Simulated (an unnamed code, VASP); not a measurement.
YSi2 in VASP and in the unnamed code

```
CELL_PARAMETERS angstrom
4.07083 0.00000 0.00000
-2.03542 3.52544 0.00000
0.00000 0.00000 3.99746
ATOMIC_POSITIONS crystal
Y 0.00000 0.00000 0.00000
Si 0.33333 0.66667 0.50000
Si 0.66667 0.33333 0.50000
```

Alike in both runs: functional r2SCAN; k mesh 12 × 12 × 10; occupations gaussian, width 0.1 eV; no spin polarisation.

The unnamed code relaxed the structure, and its values are those at the end. VASP's run is a single point on that final structure, the one shown.

|  | VASP | unnamed code |
| --- | --- | --- |
| version | VASP 6.6.1 | unnamed code |
| potentials or method | VASP PAW PBE potentials, release 64 (Y_sv, Si), cutoff 520 eV | scalar-relativistic, plane waves, PAW |
| valence electrons in the cell | 19 | 19 |

```csv
,VASP,unnamed code,unnamed code less VASP
gap on the k mesh at the Fermi level (eV),none,none,-
pressure (GPa),0.0,0.0,+0.05
```

VASP's potentials were made for PBE, not for r2SCAN. A gap of «none» marks a metal or a gap that the smearing closes. The functional is the same, so the differences come from potentials, cutoffs and numerics.
